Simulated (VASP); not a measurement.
# TiPd (Pm-3m) in VASP: density of states with PBEsol

Aim: the density of states of TiPd with PBEsol.

Everything below comes from runs of VASP 6.6.1. Logs are shortened: lines on timing, memory, paths and dates and some standing lists are left out, and cuts for length are marked.

## 1. Starting point

Symmetry: Pm-3m, No. 221, cubic system. Conventional cell: a = 3.180 Å, b = 3.180 Å, c = 3.180 Å, α = 90.00°, β = 90.00°, γ = 90.00°. Ti (site symmetry m-3m) has 8 Pd at 2.75 Å as nearest neighbours. Around Pd (site symmetry m-3m) lie 8 Ti at 2.75 Å.

## 2. Density of states, PBEsol, collinear spin, typed start

POSCAR

```
TiPd
1.0
    3.1800000000      0.0000000000      0.0000000000
    0.0000000000      3.1800000000      0.0000000000
    0.0000000000      0.0000000000      3.1800000000
Ti Pd
1 1
Direct
    0.5000000000      0.5000000000      0.5000000000
    0.0000000000      0.0000000000      0.0000000000
```

INCAR.step1

```
ALGO = Normal
EDIFF = 1E-6
ENCUT = 520
GGA = PS
ISIF = 2
ISMEAR = -1
ISPIN = 2
LASPH = True
LCHARG = True
LMAXMIX = 4
LREAL = False
LWAVE = False
MAGMOM = 1 0.6
NBANDS = 22
NELM = 150
PREC = Accurate
SIGMA = 0.05
```

KPOINTS.step1

```
k-points
0
Gamma
  10 10 10
```

INCAR.step2

```
ALGO = Normal
EDIFF = 1E-6
ENCUT = 520
GGA = PS
ICHARG = 11
ISIF = 2
ISMEAR = -5
ISPIN = 2
LASPH = True
LCHARG = False
LMAXMIX = 4
LORBIT = 11
LREAL = False
LWAVE = False
MAGMOM = 1 0.6
NEDOS = 2001
NELM = 150
PREC = Accurate
SIGMA = 0.05
```

KPOINTS.step2

```
k-points
0
Gamma
  15 15 15
```

Potentials or basis: VASP PAW PBE potentials, release 64 (Ti_sv, Pd).

Started as:

```console
$ cat potpaw_PBE.64/Ti_sv/POTCAR potpaw_PBE.64/Pd/POTCAR > POTCAR
$ cp INCAR.step1 INCAR
$ cp KPOINTS.step1 KPOINTS
$ mpirun -np 1 vasp_std > vasp.out
$ cp INCAR.step2 INCAR
$ cp KPOINTS.step2 KPOINTS
$ mpirun -np 1 vasp_std > vasp.out
```

OUTCAR:

```text
EDIFF = 1E-6
   ENCUT = 520
   GGA = PS
   ICHARG = 11
   ISIF = 2
   ISMEAR = -5
   ISPIN = 2
   LASPH = True
   LORBIT = 11
   LREAL = False
   NELM = 150
   PREC = Accurate

 ion  position               nearest neighbor table
   1  0.500  0.500  0.500-   2 2.75   2 2.75   2 2.75   2 2.75   2 2.75   2 2.75   2 2.75   2 2.75

   2  0.000  0.000  0.000-   1 2.75   1 2.75   1 2.75   1 2.75   1 2.75   1 2.75   1 2.75   1 2.75

  LATTYP: Found a simple cubic cell.
 ALAT       =     3.1800000000

  Lattice vectors:

 A1 = (   3.1800000000,   0.0000000000,   0.0000000000)
 A2 = (   0.0000000000,   3.1800000000,   0.0000000000)
 A3 = (   0.0000000000,   0.0000000000,   3.1800000000)

Analysis of symmetry for initial positions (statically):
=====================================================================
 Subroutine PRICEL returns:
 Original cell was already a primitive cell.

 Routine SETGRP: Setting up the symmetry group for a
 simple cubic supercell.

 Subroutine GETGRP returns: Found 48 space group operations
 (whereof 48 operations were pure point group operations)
 out of a pool of 48 trial point group operations.

The static configuration has the point symmetry O_h .

Analysis of symmetry for dynamics (positions and initial velocities):
=====================================================================
 Subroutine PRICEL returns:
 Original cell was already a primitive cell.

 Routine SETGRP: Setting up the symmetry group for a
 simple cubic supercell.

 Subroutine GETGRP returns: Found 48 space group operations
 (whereof 48 operations were pure point group operations)
 out of a pool of 48 trial point group operations.

The dynamic configuration has the point symmetry O_h .

Analysis of structural, dynamic, and magnetic symmetry:
=====================================================================
 Subroutine PRICEL returns:
 Original cell was already a primitive cell.

 Routine SETGRP: Setting up the symmetry group for a
 simple cubic supercell.

 Subroutine GETGRP returns: Found 48 space group operations
 (whereof 48 operations were pure point group operations)
 out of a pool of 48 trial point group operations.

The overall configuration has the point symmetry O_h .

 Subroutine INISYM returns: Found 48 space group operations
 (whereof 48 operations are pure point group operations),
 and found     1 'primitive' translations
[... 119 lines left out ...]
  Fermi-wavevector in a.u.,A,eV,Ry     =   1.442520  2.725968 28.311885  2.080865
  Thomas-Fermi vector in A             =   2.561031
   LORBIT       =     11    0 simple, 1 ext, 2 COOP (PROOUT), +10 PAW based schemes
   GGA     = PS    functional components
   LHFCALC =     F    Hartree Fock is set to
   AEXX    =    0.0000 exact exchange contribution
   IVDW    =     0    specifies the selected vdW correction
   LEPSILON=     F    determine dielectric tensor
   LRPA    =     F    only Hartree local field effects (RPA)
 spin polarized calculation
 Fermi weights with tetrahedron method with Bloechl corrections
  energy-cutoff  :      520.00
  volume of cell :       32.16
 maximum number of plane-waves:       891
 NGX is ok and might be reduce to    24

 number of electron      21.9999991 magnetization       0.0012133

 Free energy of the ion-electron system (eV)
  ---------------------------------------------------
  ext. energy  EPLUGINS =         0.00000000
  ---------------------------------------------------
  free energy    TOTEN  =       -15.22363330 eV

  energy without entropy =      -15.22363330  energy(sigma->0) =      -15.22363330

 E-fermi :   9.4816     XC(G=0): -12.4468

 val. band max:        9.4913755250   @ k =   0.3333   0.3333   0.0667
 cond. band min:       9.4826744504   @ k =   0.2667   0.1333   0.0667
 fundamental gap:     -0.0087010745
 Fermi energy:         9.4816391972

 spin component 1

 k-point     1 :       0.0000    0.0000    0.0000
  band No.  band energies     occupation
      1     -47.8612      1.00000
      2     -24.1081      1.00000
      3     -24.1081      1.00000
      4     -24.1081      1.00000
      5       2.1678      1.00000
      6       4.4069      1.00000
[... 435 lines left out ...]
      5       4.2078      1.00000
      6       5.0421      1.00000
[... 8 lines left out ...]
     15      11.4396      0.00000
     16      13.5489      0.00000

 [... further k-points ...]

 spin component 2

 k-point     1 :       0.0000    0.0000    0.0000
  band No.  band energies     occupation
      1     -47.8602      1.00000
      2     -24.1071      1.00000
      3     -24.1071      1.00000
      4     -24.1071      1.00000
      5       2.1682      1.00000
      6       4.4071      1.00000
[... 435 lines left out ...]
      5       4.2081      1.00000
      6       5.0424      1.00000
[... 8 lines left out ...]
     15      11.4403      0.00000
     16      13.5496      0.00000

 [... further k-points ...]

------------------------ aborting loop because EDIFF is reached ----------------------------------------

  FORCE on cell =-STRESS in cart. coord.  units (eV):
  Direction    XX          YY          ZZ          XY          YZ          ZX
  --------------------------------------------------------------------------------------
  -------------------------------------------------------------------------------------
  Total       -1.4458850     -1.4458850     -1.4458850     -0.0000000     -0.0000000      0.0000000
  in kB      -72.0382181    -72.0382181    -72.0382181     -0.0000000     -0.0000000      0.0000000
  external PRESSURE =     -72.0382181 kB  Pullay stress =       0.0000000 kB

 VOLUME and BASIS-vectors are now :
 -----------------------------------------------------------------------------
  energy-cutoff  :      520.00
  volume of cell :       32.16
      direct lattice vectors                 reciprocal lattice vectors
     3.180000000  0.000000000  0.000000000     0.314465409  0.000000000  0.000000000
     0.000000000  3.180000000  0.000000000     0.000000000  0.314465409  0.000000000
     0.000000000  0.000000000  3.180000000     0.000000000  0.000000000  0.314465409

 POSITION                                       TOTAL-FORCE (eV/Angst)
 -----------------------------------------------------------------------------------
      1.59000      1.59000      1.59000         0.000000      0.000000      0.000000
      0.00000      0.00000      0.00000         0.000000      0.000000      0.000000
 -----------------------------------------------------------------------------------
    total drift:                                0.000000      0.000000     -0.000000

  FREE ENERGIE OF THE ION-ELECTRON SYSTEM (eV)
  ---------------------------------------------------
  free  energy   TOTEN  =       -15.2236332957 eV

  energy  without entropy=      -15.2236332957  energy(sigma->0) =      -15.22363330

 total charge

# of ion       s       p       d       tot
------------------------------------------
    1        2.216   6.130   1.785  10.132
    2        0.602   0.517   8.437   9.556
--------------------------------------------------
tot          2.819   6.647  10.222  19.688

 magnetization (x)

# of ion       s       p       d       tot
------------------------------------------
    1        0.000   0.000   0.001   0.001
    2       -0.000   0.000   0.000   0.000
--------------------------------------------------
tot          0.000   0.000   0.001   0.001
```

OSZICAR.step1:

```text
N       E                     dE             d eps       ncg     rms          rms(c)
DAV:   1     0.199521167623E+03    0.19952E+03   -0.10286E+04  4936   0.110E+03
DAV:   2    -0.328012601573E+01   -0.20280E+03   -0.19411E+03  5066   0.321E+02
DAV:   3    -0.168906610690E+02   -0.13611E+02   -0.13321E+02  7388   0.768E+01
DAV:   4    -0.174555598327E+02   -0.56490E+00   -0.56354E+00  5496   0.126E+01
DAV:   5    -0.174701003333E+02   -0.14541E-01   -0.14540E-01  5778   0.197E+00    0.126E+01
DAV:   6    -0.158240541338E+02    0.16460E+01   -0.92785E+00  5262   0.265E+01    0.781E+00
DAV:   7    -0.154982795974E+02    0.32577E+00   -0.70274E+00  5378   0.183E+01    0.378E+00
DAV:   8    -0.152392274770E+02    0.25905E+00   -0.67272E-01  5616   0.674E+00    0.127E+00
DAV:   9    -0.152376435802E+02    0.15839E-02   -0.47464E-02  5518   0.167E+00    0.851E-01
DAV:  10    -0.152398787635E+02   -0.22352E-02   -0.90504E-03  5232   0.807E-01    0.382E-01
DAV:  11    -0.152388696908E+02    0.10091E-02   -0.25297E-03  5850   0.371E-01    0.114E-01
DAV:  12    -0.152387446584E+02    0.12503E-03   -0.55168E-04  5350   0.145E-01    0.340E-02
DAV:  13    -0.152387408482E+02    0.38102E-05   -0.48957E-05  5310   0.624E-02    0.134E-02
DAV:  14    -0.152387406916E+02    0.15662E-06   -0.33230E-06  5698   0.159E-02
   1 F= -.15238741E+02 E0= -.15227955E+02  d E =-.215716E-01  mag=     0.0012
```

Wall time 1.8 min (1 thread of AMD EPYC 7R43 (Zen 3), shared host); peak memory 0.19 GiB.

What came out:

```
Net moment                                            : 0.00 μB per cell
Valence electrons inside the program's atomic spheres : Ti 10.13; Pd 9.56
```

Levels at points of the mesh, in eV from the Fermi level:
Spin up:
| k point | band 7 | band 8 | band 9 | band 10 | band 11 | band 12 | band 13 | band 14 | band 15 | band 16 |
| --- | --- | --- | --- | --- | --- | --- | --- | --- | --- | --- |
| (0.00, 0.00, 0.00) | -5.07 | -2.99 | -2.99 | -2.99 | 0.44 | 0.44 | 2.10 | 2.10 | 2.10 | 7.92 |
Spin down:
| k point | band 9 | band 10 | band 11 | band 12 | band 13 | band 14 |
| --- | --- | --- | --- | --- | --- | --- |
| (0.00, 0.00, 0.00) | -2.98 | -2.98 | 0.44 | 0.44 | 2.10 | 2.10 |

States per cell in windows of 1 eV (zero at the Fermi level; states under -8 eV left out):
| from (eV) | up | down | Pd2_d_down | Pd2_d_up | Ti1_d_down | Ti1_d_up | Pd2_p_down | Pd2_p_up |
| --- | --- | --- | --- | --- | --- | --- | --- | --- |
| -8.0 | 0.01 | 0.01 | 0.00 | 0.00 | 0.00 | 0.00 | 0.00 | 0.00 |
| -7.0 | 0.09 | 0.09 | 0.00 | 0.00 | 0.00 | 0.00 | 0.00 | 0.00 |
| -6.0 | 0.35 | 0.34 | 0.11 | 0.11 | 0.01 | 0.01 | 0.01 | 0.01 |
| -5.0 | 1.93 | 1.93 | 1.27 | 1.27 | 0.13 | 0.13 | 0.03 | 0.03 |
| -4.0 | 2.39 | 2.39 | 1.89 | 1.88 | 0.17 | 0.17 | 0.04 | 0.04 |
| -3.0 | 0.91 | 0.92 | 0.61 | 0.61 | 0.07 | 0.07 | 0.05 | 0.05 |
| -2.0 | 0.38 | 0.38 | 0.11 | 0.11 | 0.09 | 0.09 | 0.05 | 0.05 |
| -1.0 | 1.02 | 1.02 | 0.26 | 0.26 | 0.43 | 0.43 | 0.08 | 0.08 |
| 0.0 | 1.93 | 1.93 | 0.26 | 0.26 | 1.23 | 1.23 | 0.10 | 0.10 |
| 1.0 | 1.48 | 1.48 | 0.14 | 0.14 | 1.18 | 1.18 | 0.02 | 0.02 |
| 2.0 | 0.53 | 0.53 | 0.05 | 0.05 | 0.39 | 0.39 | 0.02 | 0.02 |
| 3.0 | 0.43 | 0.43 | 0.04 | 0.04 | 0.24 | 0.24 | 0.05 | 0.05 |
| 4.0 | 0.30 | 0.30 | 0.03 | 0.03 | 0.12 | 0.12 | 0.05 | 0.05 |
| 5.0 | 0.21 | 0.21 | 0.02 | 0.02 | 0.07 | 0.07 | 0.04 | 0.04 |
| 6.0 | 0.11 | 0.11 | 0.01 | 0.01 | 0.02 | 0.02 | 0.02 | 0.02 |
| 7.0 | 0.02 | 0.02 | 0.00 | 0.00 | 0.00 | 0.00 | 0.01 | 0.01 |

Caveat: the PAW data sets were made with another functional, which shifts forces and pressure a little; tetrahedron occupations give inexact forces and stress in metals.
